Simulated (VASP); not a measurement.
# AlInSb2 (C2) in VASP: notebook

AlInSb2 is run at these levels: r2SCAN; tasks: single point.

Everything below comes from runs of VASP 6.6.1. Logs are shortened: lines on timing, memory, paths and dates and some standing lists are left out, and cuts for length are marked.

## Step 1: The cell of the first run

The structure is monoclinic, space group C2 (No. 5). Conventional cell: a = 6.373 Å, b = 6.373 Å, c = 6.349 Å, α = 90.00°, β = 90.00°, γ = 90.00°. Al (site symmetry 2) has 4 Sb at 2.70 Å within 3.6 Å. Within 3.5 Å of In (site symmetry 2) lie 4 Sb at 2.65 to 3.01 Å. Within 3.5 Å of Sb (site symmetry 1) lie 2 In at 2.65 to 3.01 Å and 2 Al at 2.70 Å.

## Step 2: Single point, r2SCAN (all In atoms moved +0.312 Å, as atom 2 along Cartesian [1 1 0])

Contents of POSCAR:

```
AlInSb2
1.0
    4.5061655400      0.0000000000      0.0000000000
    0.0000000000      4.5061655400      0.0000000000
    0.0000000000      0.0000000000      6.3488229900
Al In Sb
1 1 2
Direct
    0.0000000000      0.0000000000      0.0000000000
    0.5490374504      0.5490374504      0.5000000000
    0.0000000000      0.5000000000      0.2333653700
    0.5000000000      0.0000000000      0.7666346300
```

Contents of INCAR.step1:

```
SYSTEM = AlInSb2
PREC = Accurate ; ENCUT = 550
ISMEAR = 0 ; SIGMA = 0.05
LREAL = .False. ; LASPH = .True.
NELM = 120 ; NBANDS = 21
GGA = PE ; ALGO = Normal
EDIFF = 1E-5 ; LWAVE = .True.
LCHARG = .False. ; GGA_COMPAT = .False.
```

Contents of INCAR.step2:

```
SYSTEM = AlInSb2
PREC = Accurate ; ENCUT = 550
EDIFF = 1E-6 ; ISMEAR = 0
SIGMA = 0.05 ; LREAL = .False.
LASPH = .True. ; NELM = 120
ALGO = Normal ; ISIF = 2
LWAVE = .False. ; LCHARG = .True.
METAGGA = R2SCAN ; LMIXTAU = .True.
LELF = .True. ; LVHAR = .True.
NBANDS = 21 ; ISTART = 1
GGA_COMPAT = .False.
```

Contents of KPOINTS:

```
Automatic mesh
0
Gamma
  6 6 4
  0 0 0
```

Potentials or basis: VASP PAW PBE potentials, release 64 (Al, In_d, Sb).

Command:

```bash
cat potpaw_PBE.64/Al/POTCAR potpaw_PBE.64/In_d/POTCAR potpaw_PBE.64/Sb/POTCAR > POTCAR
cp INCAR.step1 INCAR
mpirun -np 1 vasp_std > vasp.out
cp INCAR.step2 INCAR
mpirun -np 1 vasp_std > vasp.out
```

OUTCAR:

```text
SYSTEM = AlInSb2
   PREC = Accurate
   ENCUT = 550
   EDIFF = 1E-6
   ISMEAR = 0
   LREAL = .False.
   LASPH = .True.
   NELM = 120
   ISIF = 2
   METAGGA = R2SCAN
   ISTART = 1

 ion  position               nearest neighbor table
   1  0.000  0.000  0.000-   3 2.70   4 2.70   3 2.70   4 2.70
   2  0.549  0.549  0.500-   3 2.65   4 2.65   4 3.01   3 3.01
   3  0.000  0.500  0.233-   2 2.65   1 2.70   1 2.70   2 3.01
   4  0.500  0.000  0.767-   2 2.65   1 2.70   1 2.70   2 3.01

  LATTYP: Found a simple tetragonal cell.
 ALAT       =     4.5061655400
 C/A-ratio  =     1.4089191650

  Lattice vectors:

 A1 = (   4.5061655400,   0.0000000000,   0.0000000000)
 A2 = (   0.0000000000,   4.5061655400,   0.0000000000)
 A3 = (   0.0000000000,   0.0000000000,   6.3488229900)

Analysis of symmetry for initial positions (statically):
=====================================================================
 Subroutine PRICEL returns:
 Original cell was already a primitive cell.

 Routine SETGRP: Setting up the symmetry group for a
 simple tetragonal supercell.

 Subroutine GETGRP returns: Found  2 space group operations
 (whereof  2 operations were pure point group operations)
 out of a pool of 16 trial point group operations.

The static configuration has the point symmetry C_2 .

Analysis of symmetry for dynamics (positions and initial velocities):
=====================================================================
 Subroutine PRICEL returns:
 Original cell was already a primitive cell.

 Routine SETGRP: Setting up the symmetry group for a
 simple tetragonal supercell.

 Subroutine GETGRP returns: Found  2 space group operations
 (whereof  2 operations were pure point group operations)
 out of a pool of 16 trial point group operations.

The dynamic configuration has the point symmetry C_2 .

 Subroutine INISYM returns: Found  2 space group operations
 (whereof  2 operations are pure point group operations),
 and found     1 'primitive' translations

----------------------------------------------------------------------------------------

                                     Primitive cell

  volume of cell :     128.9162

  direct lattice vectors                    reciprocal lattice vectors
     4.506165540  0.000000000  0.000000000     0.221918168  0.000000000  0.000000000
     0.000000000  4.506165540  0.000000000     0.000000000  0.221918168  0.000000000
     0.000000000  0.000000000  6.348822990     0.000000000  0.000000000  0.157509510

  length of vectors
     4.506165540  4.506165540  6.348822990     0.221918168  0.221918168  0.157509510

  position of ions in fractional coordinates (direct lattice)
     0.000000000  0.000000000  0.000000000
     0.549037450  0.549037450  0.500000000
     0.000000000  0.500000000  0.233365370
     0.500000000  0.000000000  0.766634630

  ion indices of the primitive-cell ions
   primitive index   ion index
                 1           1
                 2           2
                 3           3
                 4           4

----------------------------------------------------------------------------------------

 KPOINTS: Automatic mesh

Automatic generation of k-mesh.
 Grid dimensions read from file:
 generate k-points for:    6    6    4

 Generating k-lattice:

  Cartesian coordinates                     Fractional coordinates (reciprocal lattice)
     0.036986361  0.000000000  0.000000000     0.166666667  0.000000000  0.000000000
     0.000000000  0.036986361  0.000000000     0.000000000  0.166666667  0.000000000
     0.000000000  0.000000000  0.039377378     0.000000000  0.000000000  0.250000000

  Length of vectors
     0.036986361  0.036986361  0.039377378

  Shift w.r.t. Gamma in fractional coordinates (k-lattice)
     0.000000000  0.000000000  0.000000000

 Subroutine IBZKPT returns following result:
 ===========================================

 Found     47 irreducible k-points:

 Following reciprocal coordinates:
            Coordinates               Weight
  0.000000  0.000000  0.000000      1.000000
  0.166667  0.000000  0.000000      4.000000
  0.333333  0.000000  0.000000      4.000000
  0.500000  0.000000  0.000000      2.000000
  0.166667  0.166667  0.000000      2.000000
 -0.166667  0.166667  0.000000      2.000000
[... 16 lines left out ...]
  0.333333  0.166667  0.250000      4.000000
 -0.166667  0.333333  0.250000      4.000000
 [... further k-points ...]
   k-points           NKPTS =     47   k-points in BZ     NKDIM =     47   number of bands    NBANDS=     21
   number of dos      NEDOS =    301   number of ions     NIONS =      4
   total plane-waves  NPLWV =  64800
   dimension x,y,z NGX =    36 NGY =   36 NGZ =   50
   dimension x,y,z NGXF=    72 NGYF=   72 NGZF=  100
   ions per type =               1   1   2
   NGX,Y,Z   is equivalent  to a cutoff of  13.28, 13.28, 13.09 a.u.
   NGXF,Y,Z  is equivalent  to a cutoff of  26.56, 26.56, 26.19 a.u.
 SYSTEM =  AlInSb2
   PREC   = accura    normal or accurate (medium, high low for compatibility)
   ISTART =      1    job   : 0-new  1-cont  2-samecut
   ICHARG =      0    charge: 1-file 2-atom 10-const
   ISPIN  =      1    spin polarized calculation?
   LNONCOLLINEAR =      F non collinear calculations
   LSORBIT =      F    spin-orbit coupling
   LASPH  =      T    aspherical Exc in radial PAW
   ENCUT  =  550.0 eV  40.42 Ry    6.36 a.u.   8.62  8.62 12.14*2*pi/ulx,y,z
   NELM   =    120;   NELMIN=  2; NELMDL=  0     # of ELM steps
   EDIFF  = 0.1E-05   stopping-criterion for ELM
   LREAL  =      F    real-space projection
   EDIFFG = 0.1E-04   stopping-criterion for IOM
   NSW    =      0    number of steps for IOM
   IBRION =     -1    ionic relax: 0-MD 1-quasi-New 2-CG
   NFREE  =      0    steps in history (QN), initial steepest desc. (CG)
   ISIF   =      2    stress and relaxation
   ISYM   =      2    0-nonsym 1-usesym 2-fastsym
   POTIM  = 0.5000    time-step for ionic-motion
   TEBEG  =    0.0;   TEEND  =   0.0 temperature during run
   PSTRESS=    0.0 pullay stress
   NELECT =      26.0000    total number of electrons
   NUPDOWN=      -1.0000    fix difference up-down
   EMIN   =  10.00;   EMAX   =-10.00  energy-range for DOS
   EFERMI =   0.00;   METHOD = LEGACY
   ISMEAR =     0;   SIGMA  =   0.05  broadening in eV -4-tet -1-fermi 0-gaus
   EFERMI_NEDOS =   21; number of points for ismear=-14 and -15
   IALGO  =     38    algorithm
   IMIX   =      4    mixing-type and parameters
     AMIX     =   0.40;   BMIX     =  1.00
     AMIX_MAG =   1.60;   BMIX_MAG =  1.00
  volume/ion in A,a.u.               =      32.23       217.49
  Fermi-wavevector in a.u.,A,eV,Ry     =   0.960056  1.814244 12.540604  0.921708
  Thomas-Fermi vector in A             =   2.089307
   LORBIT       =      0    0 simple, 1 ext, 2 COOP (PROOUT), +10 PAW based schemes
   METAGGA = R2SCAN    functional components
   LHFCALC =     F    Hartree Fock is set to
   AEXX    =    0.0000 exact exchange contribution
   IVDW    =     0    specifies the selected vdW correction
   LEPSILON=     F    determine dielectric tensor
   LRPA    =     F    only Hartree local field effects (RPA)
 non-spin polarized calculation
 Gauss-broadening in eV      SIGMA  =   0.05
  energy-cutoff  :      550.00
  volume of cell :      128.92
 maximum number of plane-waves:      3808
 NGX is ok and might be reduce to    36
   NGX = 17   NGY = 17   NGZ = 25

 number of electron      25.9999991 magnetization

 Free energy of the ion-electron system (eV)
  ---------------------------------------------------
  ext. energy  EPLUGINS =         0.00000000
  ---------------------------------------------------
  free energy    TOTEN  =       -81.36476078 eV

  energy without entropy =      -81.36476078  energy(sigma->0) =      -81.36476078

 E-fermi :   5.0296     XC(G=0):  -9.0688

 val. band max:        4.8165035408   @ k =   0.0000   0.0000   0.0000
 cond. band min:       5.5328155929   @ k =   0.0000   0.0000   0.0000
 fundamental gap:      0.7163120522
 Fermi energy:         5.0296065753

 k-point     1 :       0.0000    0.0000    0.0000
  band No.  band energies     occupation
      1     -10.5250      2.00000
      2     -10.4857      2.00000
      3     -10.4088      2.00000
      4     -10.3723      2.00000
      5     -10.3555      2.00000
      6      -6.4387      2.00000
[... 13 lines left out ...]
     20      11.0637      0.00000
     21      12.5295      0.00000

 k-point     2 :       0.1667    0.0000    0.0000
  band No.  band energies     occupation
      1     -10.5226      2.00000
      2     -10.4896      2.00000
      3     -10.4088      2.00000
      4     -10.3709      2.00000
      5     -10.3569      2.00000
      6      -6.2693      2.00000
[... 13 lines left out ...]
     20      11.5288      0.00000
     21      11.8692      0.00000

 k-point     3 :       0.3333    0.0000    0.0000
  band No.  band energies     occupation
      1     -10.5221      2.00000
      2     -10.4947      2.00000
      3     -10.4080      2.00000
      4     -10.3690      2.00000
      5     -10.3578      2.00000
      6      -5.7966      2.00000
[... 13 lines left out ...]
     20      10.6328      0.00000
     21      11.0374      0.00000

 k-point     4 :       0.5000    0.0000    0.0000
  band No.  band energies     occupation
      1     -10.5247      2.00000
      2     -10.4951      2.00000
      3     -10.4073      2.00000
      4     -10.3693      2.00000
      5     -10.3565      2.00000
      6      -5.2402      2.00000
[... 13 lines left out ...]
     20      10.0815      0.00000
     21      10.1446      0.00000

 k-point     5 :       0.1667    0.1667    0.0000
  band No.  band energies     occupation
      1     -10.5176      2.00000
      2     -10.4973      2.00000
      3     -10.4066      2.00000
      4     -10.3705      2.00000
      5     -10.3581      2.00000
      6      -6.1009      2.00000
[... 13 lines left out ...]
     20      10.6995      0.00000
     21      10.9520      0.00000

 k-point     6 :      -0.1667    0.1667    0.0000
  band No.  band energies     occupation
      1     -10.5230      2.00000
      2     -10.4902      2.00000
      3     -10.4084      2.00000
      4     -10.3700      2.00000
      5     -10.3583      2.00000
      6      -6.1025      2.00000
[... 13 lines left out ...]
     20      10.6627      0.00000
     21      10.8869      0.00000

 k-point     7 :       0.3333    0.1667    0.0000
  band No.  band energies     occupation
      1     -10.5176      2.00000
      2     -10.5026      2.00000
      3     -10.4033      2.00000
      4     -10.3703      2.00000
      5     -10.3584      2.00000
      6      -5.6354      2.00000
[... 13 lines left out ...]
     20      10.2454      0.00000
     21      10.6610      0.00000
[... 291 lines left out ...]
      1     -10.5185      2.00000
      2     -10.4970      2.00000
      3     -10.4068      2.00000
      4     -10.3701      2.00000
      5     -10.3580      2.00000
      6      -5.9244      2.00000
[... 13 lines left out ...]
     20       9.8213      0.00000
     21      11.3024      0.00000

 k-point    21 :      -0.1667    0.1667    0.2500
  band No.  band energies     occupation
      1     -10.5238      2.00000
      2     -10.4898      2.00000
      3     -10.4085      2.00000
      4     -10.3696      2.00000
      5     -10.3582      2.00000
      6      -5.9050      2.00000
[... 13 lines left out ...]
     20       9.7135      0.00000
     21      11.3912      0.00000

 k-point    22 :       0.1667   -0.1667    0.2500
  band No.  band energies     occupation
      1     -10.5243      2.00000
      2     -10.4901      2.00000
      3     -10.4084      2.00000
      4     -10.3695      2.00000
      5     -10.3582      2.00000
      6      -5.9448      2.00000
[... 13 lines left out ...]
     20       9.8950      0.00000
     21      11.3097      0.00000

 k-point    23 :       0.3333    0.1667    0.2500
  band No.  band energies     occupation
      1     -10.5186      2.00000
      2     -10.5025      2.00000
      3     -10.4035      2.00000
      4     -10.3701      2.00000
      5     -10.3582      2.00000
      6      -5.5083      2.00000
[... 13 lines left out ...]
     20      10.4661      0.00000
     21      11.2878      0.00000

 k-point    24 :      -0.1667    0.3333    0.2500
  band No.  band energies     occupation
      1     -10.5246      2.00000
      2     -10.4948      2.00000
      3     -10.4050      2.00000
      4     -10.3698      2.00000
      5     -10.3583      2.00000
      6      -5.4594      2.00000
[... 13 lines left out ...]
     20      10.4338      0.00000
     21      11.1319      0.00000

 [... further k-points ...]

------------------------ aborting loop because EDIFF is reached ----------------------------------------

  FORCE on cell =-STRESS in cart. coord.  units (eV):
  Direction    XX          YY          ZZ          XY          YZ          ZX
  --------------------------------------------------------------------------------------
  -------------------------------------------------------------------------------------
  Total        0.3780769      0.3780769      1.1500915     -0.4808093      1.7249446     -1.7249442
  in kB        4.6987600      4.6987600     14.2933973     -5.9755229     21.4377026    -21.4376966
  external PRESSURE =       7.8969724 kB  Pullay stress =       0.0000000 kB

 VOLUME and BASIS-vectors are now :
 -----------------------------------------------------------------------------
  energy-cutoff  :      550.00
  volume of cell :      128.92
      direct lattice vectors                 reciprocal lattice vectors
     4.506165540  0.000000000  0.000000000     0.221918168  0.000000000  0.000000000
     0.000000000  4.506165540  0.000000000     0.000000000  0.221918168  0.000000000
     0.000000000  0.000000000  6.348822990     0.000000000  0.000000000  0.157509510

 POSITION                                       TOTAL-FORCE (eV/Angst)
 -----------------------------------------------------------------------------------
      0.00000      0.00000      0.00000        -0.124164     -0.124164      0.000000
      2.47405      2.47405      3.17441        -1.345058     -1.345058      0.000000
      0.00000      2.25308      1.48160         1.413058      0.056164     -0.325930
      2.25308      0.00000      4.86723         0.056164      1.413058      0.325930
 -----------------------------------------------------------------------------------
    total drift:                                0.000318      0.000318     -0.000001

  FREE ENERGIE OF THE ION-ELECTRON SYSTEM (eV)
  ---------------------------------------------------
  free  energy   TOTEN  =       -81.3647607810 eV

  energy  without entropy=      -81.3647607810  energy(sigma->0) =      -81.36476078
```

Wall time 5.3 min (1 thread of Intel Xeon 6975P-C, shared host); peak memory 0.36 GiB.

What came out:

* Free energy: -81.3648 eV
* Pressure: 0.8 GPa
* Largest force: 1.902 eV/Å
* Band gap on the k mesh: 0.72 eV, direct

Forces in eV/Å, atoms in the order of the input:
```
Al  -0.124 -0.124  0.000
In  -1.345 -1.345  0.000
Sb   1.413  0.056 -0.326
Sb   0.056  1.413  0.326
```

Levels at points of the mesh, in eV from the valence-band top:
| k point | band 10 | band 11 | band 12 | band 13 | band 14 | band 15 | band 16 | band 17 |
| --- | --- | --- | --- | --- | --- | --- | --- | --- |
| (0.00, 0.00, 0.00) | -2.57 | -0.70 | -0.17 | 0.00 | 0.72 | 1.24 | 1.29 | 2.85 |
| (0.50, 0.00, 0.00) | -3.21 | -2.92 | -1.64 | -0.94 | 1.97 | 2.48 | 4.37 | 4.49 |
| (0.50, 0.50, 0.00) | -2.69 | -2.62 | -2.50 | -2.21 | 0.87 | 1.24 | 1.27 | 1.94 |
| (0.00, 0.00, 0.50) | -2.02 | -2.00 | -1.33 | -1.32 | 1.39 | 1.66 | 2.70 | 2.98 |
| (0.50, 0.00, 0.50) | -1.62 | -1.49 | -1.18 | -0.67 | 0.73 | 1.09 | 3.34 | 3.42 |
| (0.50, 0.50, 0.50) | -3.33 | -3.32 | -2.99 | -2.82 | 3.82 | 3.83 | 4.04 | 4.21 |

Caveat: the cell differs from its parent crystal (all In atoms moved +0.312 Å, as atom 2 along Cartesian [1 1 0]); the PAW data sets were made with another functional, which shifts forces and pressure a little; spin-orbit coupling is left out, which moves the levels of the heavy elements.

## Step 3: Single point, r2SCAN (all In atoms moved +0.188 Å, as atom 2 along Cartesian [1 1 0])

POSCAR: that of step 2 with these lines changed.

```diff
@@ -9,3 +9,3 @@
     0.0000000000      0.0000000000      0.0000000000
-    0.5490374504      0.5490374504      0.5000000000
+    0.5294224702      0.5294224702      0.5000000000
     0.0000000000      0.5000000000      0.2333653700
```

Contents of INCAR.step1:

```
PREC = Accurate ; ENCUT = 550
ISMEAR = 0 ; SIGMA = 0.05
LREAL = F ; LASPH = T
NELM = 120 ; NBANDS = 21
GGA = PE ; ALGO = Normal
EDIFF = 1E-5 ; LWAVE = T
LCHARG = F ; GGA_COMPAT = F
```

Contents of INCAR.step2:

```
PREC = Accurate ; ENCUT = 550
EDIFF = 1E-6 ; ISMEAR = 0
SIGMA = 0.05 ; LREAL = F
LASPH = T ; NELM = 120
ALGO = Normal ; ISIF = 2
LWAVE = F ; LCHARG = F
METAGGA = R2SCAN ; LMIXTAU = T
NBANDS = 21 ; ISTART = 1
GGA_COMPAT = F
```

Contents of KPOINTS:

```
Automatic mesh
0
Gamma
  6 6 4
```

Potentials or basis: VASP PAW PBE potentials, release 64 (Al, In_d, Sb).

Command:

```bash
cat potpaw_PBE.64/Al/POTCAR potpaw_PBE.64/In_d/POTCAR potpaw_PBE.64/Sb/POTCAR > POTCAR
cp INCAR.step1 INCAR
mpirun -np 1 vasp_std > vasp.out
cp INCAR.step2 INCAR
mpirun -np 1 vasp_std > vasp.out
```

It took 5.2 min on 1 thread of Intel Xeon 6975P-C, shared host; peak memory 0.36 GiB.

It converged, with:

```
Free energy            : -81.5584 eV
Pressure               : 0.3 GPa
Largest force          : 1.183 eV/Å
Band gap on the k mesh : 0.81 eV, direct
```

Forces on the atoms (eV/Å):
```
Al  -0.075 -0.075  0.000
In  -0.837 -0.837  0.000
Sb   0.860  0.052 -0.126
Sb   0.052  0.860  0.126
```

Stress tensor (GPa, compression positive):
```
 0.13 -0.22 -1.27
-0.22  0.13  1.27
-1.27  1.27  0.55
```

Levels at points of the mesh, in eV from the valence-band top:
```tsv
k point	band 10	band 11	band 12	band 13	band 14	band 15	band 16	band 17
(0.00, 0.00, 0.00)	-2.48	-0.44	-0.11	0.00	0.81	1.42	1.44	3.01
(0.50, 0.00, 0.00)	-3.08	-2.81	-1.51	-0.91	2.09	2.65	4.53	4.62
(0.50, 0.50, 0.00)	-2.54	-2.47	-2.39	-2.19	0.99	1.39	1.40	2.00
(0.00, 0.00, 0.50)	-1.90	-1.89	-1.29	-1.29	1.51	1.78	2.86	3.14
(0.50, 0.00, 0.50)	-1.49	-1.26	-1.09	-0.71	0.85	1.18	3.58	3.63
(0.50, 0.50, 0.50)	-3.22	-3.13	-2.89	-2.80	3.93	4.07	4.16	4.32
```

Caveat: the cell differs from its parent crystal (all In atoms moved +0.188 Å, as atom 2 along Cartesian [1 1 0]); the PAW data sets were made with another functional, which shifts forces and pressure a little; spin-orbit coupling is left out, which moves the levels of the heavy elements.
